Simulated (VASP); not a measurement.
# Si11GeN15 (a cell with a defect) in VASP: notebook

Si11GeN15 (a cell with a defect) is run at these levels: PBE; tasks: single point.

Everything below comes from runs of VASP 6.6.1. Logs are shortened: lines on timing, memory, paths and dates and some standing lists are left out, and cuts for length are marked.

## 1. The cell of the first run

The cell holds a defect, 27 atoms: a = 7.663 Å, b = 7.663 Å, c = 5.852 Å, α = 90.00°, β = 90.00°, γ = 120.00°.

## 2. Single point, PBE

INCAR

```
SYSTEM = Si11GeN15
PREC = Accurate ; ENCUT = 520
EDIFF = 1E-6 ; ISMEAR = -1
SIGMA = 0.01 ; LREAL = .False.
LASPH = .True. ; NELM = 120
ALGO = Normal ; ISIF = 2
LWAVE = .False. ; LCHARG = .False.
GGA = PE ; NBANDS = 86
NELECT = 130.0 ; GGA_COMPAT = .False.
```

KPOINTS

```
Automatic mesh
0
Gamma
  1 1 1
  0.25 0.25 0.25
```

POSCAR

```
Si11GeN15
1.0
    7.6633883300      0.0000000000      0.0000000000
   -3.8316941700      6.6366889800      0.0000000000
    0.0000000000      0.0000000000      5.8522780000
Si N Ge
11 15 1
Direct
    0.2401227262      0.8260001919      0.3668599130
    0.4073055890      0.2308905652      0.1276381374
    0.8220171027      0.5896393579      0.1275646982
    0.1690188220      0.4143213104      0.3664433638
    0.5874780982      0.7578285388      0.3673263224
    0.7661238419      0.1745331319      0.1267909847
    0.2393075909      0.8253474852      0.8839188180
    0.8782299774      0.6807084122      0.6263362912
    0.1698477998      0.4146557419      0.8833281838
    0.5873084860      0.7587510066      0.8816445601
    0.8040639573      0.1216523315      0.6251703249
    0.3338783952      0.6666781610      0.3720732587
    0.6642277744      0.3307509398      0.1344959492
    0.9754372058      0.6753013904      0.3715700593
    0.3088900198      0.9733216106      0.1253785056
    0.6651054211      0.6906352830      0.1242973103
    0.3205252611      0.3041689967      0.3609459755
    0.0230839403      0.3399573731      0.1243501532
    0.7026337736      0.0219236700      0.3712549758
    0.3338055021      0.6669241227      0.8712403811
    0.9735958863      0.6733626884      0.8818099287
    0.2965181072      0.9578699144      0.6259552425
    0.6719426300      0.7029240935      0.6251008804
    0.3247876266      0.3070574058      0.8923275467
    0.0325239668      0.3295536042      0.6252130011
    0.7010760511      0.0241844691      0.8792092683
    0.3256948965      0.2007008917      0.6267437841
```

Potentials or basis: VASP PAW PBE potentials, release 64 (Si, N, Ge_d).

Started as:

```sh
$ cat potpaw_PBE.64/Si/POTCAR potpaw_PBE.64/N/POTCAR potpaw_PBE.64/Ge_d/POTCAR > POTCAR
$ mpirun -np 1 vasp_std > vasp.out
```

OUTCAR:

```text
SYSTEM = Si11GeN15
   PREC = Accurate
   ENCUT = 520
   EDIFF = 1E-6
   ISMEAR = -1
   LREAL = .False.
   LASPH = .True.
   NELM = 120
   ISIF = 2
   GGA = PE
   NELECT = 130.0

 ion  position               nearest neighbor table
   1  0.240  0.826  0.367-  12 1.70  15 1.72  22 1.75  14 1.76   7 2.83   8 2.85   4 2.92   5 2.96
                            27 3.02   7 3.03   2 3.04   3 3.12
   2  0.407  0.231  0.128-  13 1.72  15 1.73  17 1.73  24 1.73  27 2.97  27 2.98   3 2.99   6 2.99
                             1 3.04   7 3.06   4 3.14   9 3.15
   3  0.822  0.590  0.128-  16 1.73  13 1.73  14 1.76  21 1.76   8 2.98   2 2.99   6 2.99   8 3.00
                             5 3.03  10 3.05   1 3.12   7 3.12
   4  0.169  0.414  0.366-  12 1.70  18 1.72  17 1.74  25 1.77   9 2.83  27 2.90   1 2.92   5 2.96
                            11 2.98   9 3.02   6 3.03   2 3.14
   5  0.587  0.758  0.367-  12 1.71  16 1.72  19 1.76  23 1.77  10 2.84  11 2.86   1 2.96   4 2.96
                             8 2.99  10 3.01   3 3.03   6 3.11
   6  0.766  0.175  0.127-  13 1.73  18 1.73  19 1.76  26 1.76  11 2.98   2 2.99   3 2.99  11 3.00
                             4 3.03   9 3.05   5 3.11  10 3.12
   7  0.239  0.825  0.884-  20 1.70  15 1.72  22 1.75  21 1.77   1 2.83   8 2.84   9 2.92  10 2.96
                            27 3.01   1 3.03   2 3.06   3 3.12
   8  0.878  0.681  0.626-  23 1.67  14 1.68  21 1.68   7 2.84   1 2.85   3 2.98  10 2.98   5 2.99
                             3 3.00
   9  0.170  0.415  0.883-  20 1.70  18 1.71  24 1.75  25 1.77   4 2.83  27 2.89   7 2.92  10 2.96
[... 8 lines left out ...]
  15  0.309  0.973  0.125-   1 1.72   7 1.72   2 1.73
  16  0.665  0.691  0.124-   5 1.72  10 1.72   3 1.73
  17  0.321  0.304  0.361-   2 1.73   4 1.74  27 1.76
  18  0.023  0.340  0.124-   9 1.71   4 1.72   6 1.73
  19  0.703  0.022  0.371-  11 1.67   6 1.76   5 1.76
  20  0.334  0.667  0.871-   7 1.70   9 1.70  10 1.70
  21  0.974  0.673  0.882-   8 1.68   3 1.76   7 1.77
  22  0.297  0.958  0.626-   7 1.75   1 1.75  27 1.76
  23  0.672  0.703  0.625-   8 1.67  10 1.77   5 1.77
  24  0.325  0.307  0.892-   2 1.73   9 1.75  27 1.76
  25  0.033  0.330  0.625-  11 1.68   9 1.77   4 1.77
  26  0.701  0.024  0.879-  11 1.67   6 1.76  10 1.77
  27  0.326  0.201  0.627-  17 1.76  24 1.76  22 1.76   9 2.89   4 2.90   2 2.97   2 2.98   7 3.01
                             1 3.02

  LATTYP: Found a hexagonal cell.
 ALAT       =     7.6633883300
 C/A-ratio  =     0.7636671597

  Lattice vectors:

 A1 = (   7.6633883300,   0.0000000000,   0.0000000000)
 A2 = (  -3.8316941700,   6.6366889800,   0.0000000000)
 A3 = (   0.0000000000,   0.0000000000,   5.8522780000)

Analysis of symmetry for initial positions (statically):
=====================================================================
 Subroutine PRICEL returns:
 Original cell was already a primitive cell.

 Routine SETGRP: Setting up the symmetry group for a
[... 163 lines left out ...]
   NUPDOWN=      -1.0000    fix difference up-down
   EMIN   =  10.00;   EMAX   =-10.00  energy-range for DOS
   EFERMI =   0.00;   METHOD = LEGACY
   ISMEAR =    -1;   SIGMA  =   0.01  broadening in eV -4-tet -1-fermi 0-gaus
   EFERMI_NEDOS =   21; number of points for ismear=-14 and -15
   IALGO  =     38    algorithm
   IMIX   =      4    mixing-type and parameters
     AMIX     =   0.40;   BMIX     =  1.00
     AMIX_MAG =   1.60;   BMIX_MAG =  1.00
  volume/ion in A,a.u.               =      11.02        74.39
  Fermi-wavevector in a.u.,A,eV,Ry     =   1.242101  2.347230 20.991267  1.542815
  Thomas-Fermi vector in A             =   2.376470
   LORBIT       =      0    0 simple, 1 ext, 2 COOP (PROOUT), +10 PAW based schemes
   GGA     = PE    functional components
   LHFCALC =     F    Hartree Fock is set to
   AEXX    =    0.0000 exact exchange contribution
   IVDW    =     0    specifies the selected vdW correction
   LEPSILON=     F    determine dielectric tensor
   LRPA    =     F    only Hartree local field effects (RPA)
 non-spin polarized calculation
  energy-cutoff  :      520.00
  volume of cell :      297.64
 maximum number of plane-waves:      8005
 NGX is ok and might be reduce to    60
   NGX = 29   NGY = 29   NGZ = 21

 number of electron     129.9999991 magnetization

 Free energy of the ion-electron system (eV)
  ---------------------------------------------------
  ext. energy  EPLUGINS =         0.00000000
  ---------------------------------------------------
  free energy    TOTEN  =      -235.01742264 eV

  energy without entropy =     -235.01742264  energy(sigma->0) =     -235.01742264

 E-fermi :   6.0037     XC(G=0): -10.4480

 val. band max:        5.7023374439   @ k =   0.2500   0.2500   0.2500
 cond. band min:       8.6387927638   @ k =   0.5000  -0.2500   0.2500
 fundamental gap:      2.9364553199
 Fermi energy:         6.0037070641

 k-point     1 :       0.2500    0.2500    0.2500
  band No.  band energies     occupation
      1     -18.6743      2.00000
      2     -18.5031      2.00000
      3     -18.4964      2.00000
      4     -18.4732      2.00000
      5     -18.4150      2.00000
      6     -11.3129      2.00000
[... 469 lines left out ...]
     76      12.3419      0.00000
     77      12.4544      0.00000
 [bands above 77 left out]

------------------------ aborting loop because EDIFF is reached ----------------------------------------

  FORCE on cell =-STRESS in cart. coord.  units (eV):
  Direction    XX          YY          ZZ          XY          YZ          ZX
  --------------------------------------------------------------------------------------
  -------------------------------------------------------------------------------------
  Total      -16.3616478    -14.7160721    -21.9420109     -2.4149241     -0.0902741     -0.1900993
  in kB      -88.0725104    -79.2146014   -118.1108408    -12.9992059     -0.4859333     -1.0232782
  external PRESSURE =     -95.1326509 kB  Pullay stress =       0.0000000 kB

 VOLUME and BASIS-vectors are now :
 -----------------------------------------------------------------------------
  energy-cutoff  :      520.00
  volume of cell :      297.64
      direct lattice vectors                 reciprocal lattice vectors
     7.663388330  0.000000000  0.000000000     0.130490582  0.075338772  0.000000000
    -3.831694170  6.636688980  0.000000000     0.000000000  0.150677545  0.000000000
     0.000000000  0.000000000  5.852278000     0.000000000  0.000000000  0.170873632

 POSITION                                       TOTAL-FORCE (eV/Angst)
 -----------------------------------------------------------------------------------
     -1.32483      5.48191      2.14697        -0.037494     -0.063811      0.045339
      2.23664      1.53235      0.74697        -0.091054      0.098425     -0.034536
      4.04012      3.91325      0.74654        -0.010324     -0.065813     -0.041388
     -0.29230      2.74972      2.14453        -0.013438      0.018181      0.001475
      1.59831      5.02947      2.14970         0.015402     -0.099001      0.049154
      5.20235      1.15832      0.74202         0.085623      0.085954     -0.083619
[... 19 lines left out ...]
      5.27995      0.16050      5.14538         0.010594     -0.026967      0.076761
      1.72690      1.33199      3.66788        -0.027147      0.040238      0.013394
 -----------------------------------------------------------------------------------
    total drift:                                0.000600     -0.000466     -0.001508

  FREE ENERGIE OF THE ION-ELECTRON SYSTEM (eV)
  ---------------------------------------------------
  free  energy   TOTEN  =      -235.0174226404 eV

  energy  without entropy=     -235.0174226404  energy(sigma->0) =     -235.01742264
```

OSZICAR:

```text
N       E                     dE             d eps       ncg     rms          rms(c)
DAV:   1     0.999351451683E+03    0.99935E+03   -0.60125E+04  1348   0.187E+03
DAV:   2    -0.756275278389E+02   -0.10750E+04   -0.98764E+03  1280   0.616E+02
DAV:   3    -0.253764322754E+03   -0.17814E+03   -0.17566E+03  1140   0.166E+02
DAV:   4    -0.265461007688E+03   -0.11697E+02   -0.11616E+02  1296   0.481E+01
DAV:   5    -0.265899645751E+03   -0.43864E+00   -0.43789E+00  1336   0.850E+00    0.402E+01
DAV:   6    -0.235336573912E+03    0.30563E+02   -0.10992E+02  1512   0.458E+01    0.176E+01
DAV:   7    -0.235157301804E+03    0.17927E+00   -0.76582E+00  1320   0.949E+00    0.868E+00
DAV:   8    -0.235029069603E+03    0.12823E+00   -0.69281E-01  1472   0.388E+00    0.318E+00
DAV:   9    -0.235012387309E+03    0.16682E-01   -0.12993E-01  1288   0.164E+00    0.517E-01
DAV:  10    -0.235015207225E+03   -0.28199E-02   -0.17660E-02  1232   0.552E-01    0.346E-01
DAV:  11    -0.235016856369E+03   -0.16491E-02   -0.23627E-03  1200   0.221E-01    0.164E-01
DAV:  12    -0.235017360463E+03   -0.50409E-03   -0.75123E-04  1192   0.103E-01    0.342E-02
DAV:  13    -0.235017406344E+03   -0.45881E-04   -0.93769E-05  1312   0.475E-02    0.158E-02
DAV:  14    -0.235017416327E+03   -0.99832E-05   -0.21867E-05  1184   0.190E-02    0.709E-03
DAV:  15    -0.235017421064E+03   -0.47369E-05   -0.46548E-06  1184   0.879E-03    0.326E-03
DAV:  16    -0.235017422393E+03   -0.13289E-05   -0.10477E-06   848   0.414E-03    0.138E-03
DAV:  17    -0.235017422640E+03   -0.24749E-06   -0.37828E-07   784   0.251E-03
   1 F= -.23501742E+03 E0= -.23501742E+03  d E =-.278120E-13
```

Run time: 8.4 min. Hardware: 1 thread of Intel Xeon 8259CL, shared host; peak memory 0.46 GiB.

Results:

```yaml
Free_energy: -235.0174 eV
Largest_force: 0.190 eV/Å
```

Forces in eV/Å, atoms in the order of the input:
```
Si  -0.037 -0.064  0.045
Si  -0.091  0.098 -0.035
Si  -0.010 -0.066 -0.041
Si  -0.013  0.018  0.001
Si   0.015 -0.099  0.049
Si   0.086  0.086 -0.084
Si  -0.067 -0.069  0.032
Si   0.079  0.000  0.025
Si   0.033 -0.008 -0.001
Si   0.039 -0.043  0.006
Si   0.079  0.104  0.030
N   -0.012  0.000  0.091
N    0.081  0.084 -0.141
N   -0.013  0.030  0.054
N    0.015 -0.094 -0.026
N   -0.010  0.019  0.031
N    0.078 -0.028 -0.019
N   -0.118 -0.095  0.067
N   -0.025  0.135 -0.019
N   -0.018 -0.019  0.086
N    0.107  0.090 -0.128
N    0.008  0.050 -0.041
N   -0.102  0.028 -0.017
N   -0.031 -0.053 -0.056
N   -0.053 -0.117 -0.001
N    0.011 -0.027  0.077
Ge  -0.027  0.040  0.013
```

Caveat: the k points lie up to 1.07 Å⁻¹ apart; the cell carries a net charge on a neutralising background, which shifts energy and pressure; the cell is charged against a uniform background, so pressure and absolute levels hang on convention.

## 3. Single point, PBE

INCAR

```
SYSTEM = Si11GeN15
PREC = Accurate
ENCUT = 520
EDIFF = 1E-6
ISMEAR = -1
SIGMA = 0.01
LREAL = .FALSE.
LASPH = .TRUE.
NELM = 120
ALGO = Normal
ISIF = 2
LWAVE = .FALSE.
LCHARG = .FALSE.
GGA = PE
NBANDS = 86
NELECT = 130.0
GGA_COMPAT = .FALSE.
```

KPOINTS is that of step 2.

POSCAR

```
Si11GeN15
1.0
    7.6633883300      0.0000000000      0.0000000000
   -3.8316941700      6.6366889800      0.0000000000
    0.0000000000      0.0000000000      5.8522780000
Si N Ge
11 15 1
Direct
    0.2286575534      0.8201149740      0.3649952004
    0.4075392988      0.2335879436      0.1240878853
    0.8262772389      0.5977459442      0.1279757409
    0.1759201396      0.4099877694      0.3737922298
    0.5962153022      0.7707991171      0.3761635513
    0.7717075151      0.1746291976      0.1268781398
    0.2286919626      0.8227934373      0.8812260652
    0.8221465139      0.5928455621      0.6274629505
    0.1760089976      0.4098214906      0.8713929919
    0.5979346445      0.7720590688      0.8728330233
    0.7790916752      0.1713649566      0.6273711112
    0.3366226228      0.6716759718      0.3766008540
    0.6686719253      0.3348039857      0.1336709268
    0.9696406953      0.6753012646      0.3781813497
    0.3057649148      0.9737485365      0.1232996882
    0.6647985757      0.6970262145      0.1241997397
    0.3261350994      0.2978914556      0.3684637123
    0.0342453382      0.3415728515      0.1223467256
    0.7032672235      0.0311838995      0.3768670236
    0.3366266336      0.6735240617      0.8642894551
    0.9697156778      0.6734253376      0.8766362650
    0.6701217779      1.3256807987      0.6337392673
    0.6665904655      0.6961458785      0.6243482928
    0.3275266870      0.2999392251      0.8807303455
    0.0363163817      0.3354420553      0.6227275925
    0.7038742474      0.0315302682      0.8770702598
    0.3854703653      0.1953743366      0.6256871584
```

Potentials or basis: VASP PAW PBE potentials, release 64 (Si, N, Ge_d).

Started as:

```sh
$ cat potpaw_PBE.64/Si/POTCAR potpaw_PBE.64/N/POTCAR potpaw_PBE.64/Ge_d/POTCAR > POTCAR
$ mpirun -np 1 vasp_std > vasp.out
```

Wall time 11 min (1 thread of Intel Xeon 8259CL, shared host); peak memory 0.46 GiB.

Results (log left out):

```
Free energy   : -232.5236 eV
Largest force : 0.522 eV/Å
```

Forces on the atoms (eV/Å):
```
Si  -0.018 -0.165 -0.177
Si  -0.090  0.329  0.197
Si  -0.292 -0.036 -0.139
Si  -0.073 -0.261  0.015
Si   0.349 -0.037 -0.170
Si   0.197  0.205  0.026
Si   0.117 -0.440  0.107
Si  -0.020 -0.081  0.043
Si  -0.131  0.086  0.018
Si   0.031 -0.240  0.126
Si   0.093  0.181 -0.117
N   -0.263  0.104 -0.006
N   -0.011  0.258 -0.230
N    0.216  0.097  0.270
N   -0.056 -0.218  0.137
N   -0.105  0.016  0.109
N    0.201 -0.169  0.069
N   -0.140 -0.118  0.136
N   -0.058  0.089 -0.012
N   -0.093  0.025  0.184
N    0.055  0.124 -0.329
N    0.073 -0.105 -0.196
N   -0.020  0.050  0.052
N    0.199 -0.195 -0.041
N   -0.058 -0.123  0.050
N   -0.026  0.117 -0.018
Ge  -0.076  0.506 -0.105
```

Levels at points of the mesh, in eV from the Fermi level:
| k point | band 61 | band 62 | band 63 | band 64 | band 65 | band 66 | band 67 | band 68 | band 69 | band 70 |
| --- | --- | --- | --- | --- | --- | --- | --- | --- | --- | --- |
| (0.25, 0.25, 0.25) | -0.58 | -0.49 | -0.31 | -0.22 | -0.08 | 0.08 | 2.61 | 3.01 | 4.99 | 5.78 |

Caveat: the k points lie up to 1.07 Å⁻¹ apart; the cell carries a net charge on a neutralising background, which shifts energy and pressure; the cell is charged against a uniform background, so pressure and absolute levels hang on convention.

[end of part 1 of 2]
